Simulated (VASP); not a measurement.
# LaAl2BRu2 (P4/mmm) in VASP: notebook, part 3 of 3

VASP 6.6.1. Earlier steps stand in the parts before.

### Step 6. Single point, PBEsol

This run uses another cell than the first one, of 17.98 Å³/atom.

The input, INCAR:

```
SYSTEM = LaAl2BRu2
PREC = Accurate
ENCUT = 520
EDIFF = 1E-6
ISMEAR = 1
SIGMA = 0.05
LREAL = .False.
LASPH = .True.
NELM = 60
ALGO = Normal
ISIF = 2
LWAVE = .False.
LCHARG = .False.
GGA = PS
NBANDS = 33
```

The input, KPOINTS:

```
regular mesh
0
Gamma
  6 6 4
  0 0 0
```

The input, POSCAR:

```
LaAl2BRu2
1.0
    4.3132353885      0.0000000000      0.0000000000
    0.0000000000      4.3132353885      0.0000000000
    0.0000000000      0.0000000000      5.7994346288
La Al B Ru
1 2 1 2
Direct
    0.0000000000      0.0000000000      0.5000000000
    0.5000000000      0.5000000000      0.2537000000
    0.5000000000      0.5000000000      0.7463000000
    0.0000000000      0.0000000000      0.0000000000
    0.0000000000      0.5000000000      0.0000000000
    0.5000000000      0.0000000000      0.0000000000
```

Potentials or basis: VASP PAW PBE potentials, release 64 (La, Al, B, Ru_pv).

Started as:

```bash
cat potpaw_PBE.64/La/POTCAR potpaw_PBE.64/Al/POTCAR potpaw_PBE.64/B/POTCAR potpaw_PBE.64/Ru_pv/POTCAR > POTCAR
mpirun -np 1 vasp_std > vasp.out
```

OUTCAR:

```text
SYSTEM = LaAl2BRu2
   PREC = Accurate
   ENCUT = 520
   EDIFF = 1E-6
   ISMEAR = 1
   LREAL = .False.
   LASPH = .True.
   NELM = 60
   ISIF = 2
   GGA = PS

 ion  position               nearest neighbor table
   1  0.000  0.000  0.500-   4 2.90   4 2.90   2 3.37   3 3.37   2 3.37   3 3.37   2 3.37   3 3.37
                             2 3.37   3 3.37
   2  0.500  0.500  0.254-   5 2.61   6 2.61   6 2.61   5 2.61   3 2.86   3 2.94   1 3.37   1 3.37
                             1 3.37   1 3.37
   3  0.500  0.500  0.746-   5 2.61   6 2.61   6 2.61   5 2.61   2 2.86   2 2.94   1 3.37   1 3.37
                             1 3.37   1 3.37
   4  0.000  0.000  0.000-   5 2.16   6 2.16   5 2.16   6 2.16   1 2.90   1 2.90
   5  0.000  0.500  0.000-   4 2.16   4 2.16   2 2.61   3 2.61   2 2.61   3 2.61   6 3.05   6 3.05
                             6 3.05   6 3.05
   6  0.500  0.000  0.000-   4 2.16   4 2.16   2 2.61   2 2.61   3 2.61   3 2.61   5 3.05   5 3.05
                             5 3.05   5 3.05

  LATTYP: Found a simple tetragonal cell.
 ALAT       =     4.3132353885
 C/A-ratio  =     1.3445671535

  Lattice vectors:

 A1 = (   4.3132353885,   0.0000000000,   0.0000000000)
 A2 = (   0.0000000000,   4.3132353885,   0.0000000000)
 A3 = (   0.0000000000,   0.0000000000,   5.7994346288)

Analysis of symmetry for initial positions (statically):
=====================================================================
 Subroutine PRICEL returns:
 Original cell was already a primitive cell.

 Routine SETGRP: Setting up the symmetry group for a
 simple tetragonal supercell.

 Subroutine GETGRP returns: Found 16 space group operations
 (whereof 16 operations were pure point group operations)
 out of a pool of 16 trial point group operations.

The static configuration has the point symmetry D_4h.

Analysis of symmetry for dynamics (positions and initial velocities):
=====================================================================
 Subroutine PRICEL returns:
 Original cell was already a primitive cell.

 Routine SETGRP: Setting up the symmetry group for a
 simple tetragonal supercell.
[... 137 lines left out ...]
   LORBIT       =      0    0 simple, 1 ext, 2 COOP (PROOUT), +10 PAW based schemes
   GGA     = PS    functional components
   LHFCALC =     F    Hartree Fock is set to
   AEXX    =    0.0000 exact exchange contribution
   IVDW    =     0    specifies the selected vdW correction
   LEPSILON=     F    determine dielectric tensor
   LRPA    =     F    only Hartree local field effects (RPA)
 non-spin polarized calculation
 Methfessel and Paxton  Order N= 1 SIGMA  =   0.05
  energy-cutoff  :      520.00
  volume of cell :      107.89
 maximum number of plane-waves:      2936
   NGX = 17   NGY = 17   NGZ = 21

 number of electron      48.0000019 magnetization

 Free energy of the ion-electron system (eV)
  ---------------------------------------------------
  ext. energy  EPLUGINS =         0.00000000
  ---------------------------------------------------
  free energy    TOTEN  =       -44.22011839 eV

  energy without entropy =      -44.21981097  energy(sigma->0) =      -44.22001592

 E-fermi :   8.0659     XC(G=0): -11.0882

 val. band max:        8.0562052779   @ k =   0.5000   0.3333   0.2500
 cond. band min:       8.0842986622   @ k =   0.5000   0.1667   0.0000
 fundamental gap:      0.0280933844
 Fermi energy:         8.0658667687

 k-point     1 :       0.0000    0.0000    0.0000
  band No.  band energies     occupation
      1     -34.3597      2.00000
      2     -34.3597      2.00000
      3     -34.1418      2.00000
      4     -34.1418      2.00000
      5     -33.9573      2.00000
      6     -33.9247      2.00000
[... 853 lines left out ...]
     32      10.5055      0.00000
     33      10.5530      0.00000

 [... further k-points ...]

------------------------ aborting loop because EDIFF is reached ----------------------------------------

  FORCE on cell =-STRESS in cart. coord.  units (eV):
  Direction    XX          YY          ZZ          XY          YZ          ZX
  --------------------------------------------------------------------------------------
  -------------------------------------------------------------------------------------
  Total       -8.3975277     -8.3975277     -6.5972640      0.0000000     -0.0000000      0.0000000
  in kB     -124.7010322   -124.7010322    -97.9676001      0.0000000     -0.0000000      0.0000000
  external PRESSURE =    -115.7898882 kB  Pullay stress =       0.0000000 kB

 VOLUME and BASIS-vectors are now :
 -----------------------------------------------------------------------------
  energy-cutoff  :      520.00
  volume of cell :      107.89
      direct lattice vectors                 reciprocal lattice vectors
     4.313235388  0.000000000  0.000000000     0.231844523  0.000000000  0.000000000
     0.000000000  4.313235388  0.000000000     0.000000000  0.231844523  0.000000000
     0.000000000  0.000000000  5.799434629     0.000000000  0.000000000  0.172430601

 POSITION                                       TOTAL-FORCE (eV/Angst)
 -----------------------------------------------------------------------------------
      0.00000      0.00000      2.89972         0.000000     -0.000000      0.000000
      2.15662      2.15662      1.47132        -0.000000      0.000000     -0.467357
      2.15662      2.15662      4.32812         0.000000      0.000000      0.467357
      0.00000      0.00000      0.00000         0.000000     -0.000000      0.000000
      0.00000      2.15662      0.00000         0.000000     -0.000000      0.000000
      2.15662      0.00000      0.00000         0.000000     -0.000000      0.000000
 -----------------------------------------------------------------------------------
    total drift:                                0.000000      0.000000     -0.000000

  FREE ENERGIE OF THE ION-ELECTRON SYSTEM (eV)
  ---------------------------------------------------
  free  energy   TOTEN  =       -44.2201183884 eV

  energy  without entropy=      -44.2198109727  energy(sigma->0) =      -44.22001592
```

Run time: 99 s. Hardware: 1 thread of Intel Xeon Platinum 8259CL at 2.50GHz (Skylake/Cascade Lake), shared host; peak memory 0.29 GiB.

Results:

| Quantity | Value |
| --- | --- |
| Free energy | -44.2201 eV |
| Pressure | -11.6 GPa |
| Largest force | 0.467 eV/Å |
| Band gap on the k mesh | zero (bands 24 and 25 overlap by 0.38 eV) |

Forces in eV/Å, atoms in the order of the input:
```
La   0.000  0.000  0.000
Al   0.000  0.000 -0.467
Al   0.000  0.000  0.467
B    0.000  0.000  0.000
Ru   0.000  0.000  0.000
Ru   0.000  0.000  0.000
```

Levels at points of the mesh, in eV from the Fermi level:
```
           k point  band 22  band 23  band 24  band 25  band 26  band 27
(0.00, 0.00, 0.00)    -0.77    -0.77    -0.44     0.91     0.97     1.43
(0.50, 0.00, 0.00)    -1.57    -0.54     0.08     0.32     0.74     1.31
(0.50, 0.50, 0.00)    -0.92    -0.92    -0.63    -0.29     1.34     1.34
(0.00, 0.00, 0.50)    -0.73    -0.73    -0.36    -0.17     0.91     2.01
(0.50, 0.00, 0.50)    -1.47    -1.29    -1.28     1.04     1.59     1.89
(0.50, 0.50, 0.50)    -0.64    -0.30    -0.22    -0.22     1.28     1.28
```

Caveat: the cell stands under tension; the PAW data sets were made with another functional, which shifts forces and pressure a little; spin-orbit coupling is left out, which moves the levels of the heavy elements.

### Step 7. Single point, PBEsol

This run uses another cell than the first one, of 18.40 Å³/atom.

The input, INCAR:

```
SYSTEM = LaAl2BRu2
PREC     = Accurate       ! precision mode
ENCUT    = 520            ! plane-wave cutoff, eV
EDIFF    = 1E-7           ! SCF threshold, eV
ISMEAR   = 1              ! smearing method
SIGMA    = 0.05           ! smearing width, eV
LREAL    = .FALSE.        ! projectors in reciprocal space
LASPH    = .TRUE.         ! aspherical terms in the spheres
NELM     = 60             ! most SCF steps
ALGO     = Normal         ! electronic algorithm
ISIF     = 2              ! what is computed and relaxed
LWAVE    = .FALSE.        ! write WAVECAR
LCHARG   = .FALSE.        ! write CHGCAR
GGA      = PS             ! functional
NBANDS   = 33             ! bands
```

The input, KPOINTS:

```
Automatic mesh
0
G
  6 6 4
  0 0 0
```

Edit POSCAR of step 6 so:

```diff
@@ -2,5 +2,5 @@
 1.0
-    4.3132353885      0.0000000000      0.0000000000
-    0.0000000000      4.3132353885      0.0000000000
-    0.0000000000      0.0000000000      5.7994346288
+    4.3464154261      0.0000000000      0.0000000000
+    0.0000000000      4.3464154261      0.0000000000
+    0.0000000000      0.0000000000      5.8440474176
 La Al B Ru
```

Started as:

```bash
cat potpaw_PBE.64/La/POTCAR potpaw_PBE.64/Al/POTCAR potpaw_PBE.64/B/POTCAR potpaw_PBE.64/Ru_pv/POTCAR > POTCAR
mpirun -np 1 vasp_std > vasp.out
```

Run time: 1.9 min. Hardware: 1 thread of Intel Xeon Platinum 8259CL at 2.50GHz (Skylake/Cascade Lake), shared host; peak memory 0.3 GiB.

The run converged. Its results:

```
Free energy            : -44.0218 eV
Pressure               : -13.8 GPa
Largest force          : 0.572 eV/Å
Band gap on the k mesh : zero (bands 24 and 25 overlap by 0.37 eV)
```

Forces on the atoms (eV/Å):
```
La   0.000  0.000  0.000
Al   0.000  0.000 -0.572
Al   0.000  0.000  0.572
B    0.000  0.000  0.000
Ru   0.000  0.000  0.000
Ru   0.000  0.000  0.000
```

Stress tensor (GPa, compression positive):
```
-14.91   0.00   0.00
  0.00 -14.91   0.00
  0.00   0.00 -11.61
```

Levels at points of the mesh, in eV from the Fermi level:
| k point | band 20 | band 21 | band 22 | band 23 | band 24 | band 25 | band 26 | band 27 | band 28 | band 29 |
| --- | --- | --- | --- | --- | --- | --- | --- | --- | --- | --- |
| (0.00, 0.00, 0.00) | -0.93 | -0.83 | -0.75 | -0.75 | -0.44 | 0.86 | 0.95 | 1.39 | 1.71 | 1.71 |
| (0.50, 0.00, 0.00) | -2.15 | -1.74 | -1.53 | -0.53 | 0.08 | 0.32 | 0.72 | 1.27 | 2.00 | 2.11 |
| (0.50, 0.50, 0.00) | -1.57 | -1.57 | -0.89 | -0.89 | -0.62 | -0.28 | 1.27 | 1.27 | 1.97 | 2.14 |
| (0.00, 0.00, 0.50) | -1.32 | -1.05 | -0.71 | -0.71 | -0.36 | -0.14 | 0.86 | 1.95 | 1.95 | 2.12 |
| (0.50, 0.00, 0.50) | -2.14 | -1.43 | -1.43 | -1.26 | -1.25 | 1.03 | 1.55 | 1.84 | 1.94 | 2.03 |
| (0.50, 0.50, 0.50) | -1.80 | -1.80 | -0.63 | -0.30 | -0.25 | -0.25 | 1.23 | 1.23 | 1.98 | 2.15 |

Caveat: the cell stands under tension; the PAW data sets were made with another functional, which shifts forces and pressure a little; spin-orbit coupling is left out, which moves the levels of the heavy elements.

### Step 8. The runs side by side

```csv
cell,gap on the mesh (eV),pressure (GPa),largest force (eV/Å)
"a = 4.175, b = 4.175, c = 5.614 Å, 6 atoms",none,1.2,0.09
"a = 4.210, b = 4.210, c = 5.661 Å, 6 atoms",none,-2.7,0.08
"a = 4.245, b = 4.245, c = 5.708 Å, 6 atoms",none,-6.0,0.22
"a = 4.280, b = 4.280, c = 5.754 Å, 6 atoms",none,-9.0,0.35
"a = 4.313, b = 4.313, c = 5.799 Å, 6 atoms",none,-11.6,0.47
"a = 4.346, b = 4.346, c = 5.844 Å, 6 atoms",none,-13.8,0.57
```

Alike in all rows: task single point; level PBEsol; potentials or basis VASP PAW PBE potentials, release 64 (La, Al, B, Ru_pv); no spin polarisation; k mesh 6 × 6 × 4; cutoff (eV) 520; smearing methfessel-paxton 0.05 eV.

Caveats: the PAW data sets were made with another functional, which shifts forces and pressure a little; spin-orbit coupling is left out, which moves the levels of the heavy elements; the cell stands under tension (at least some runs).

Total energies depend on the potentials used, so only differences within one code and one set of settings carry meaning.
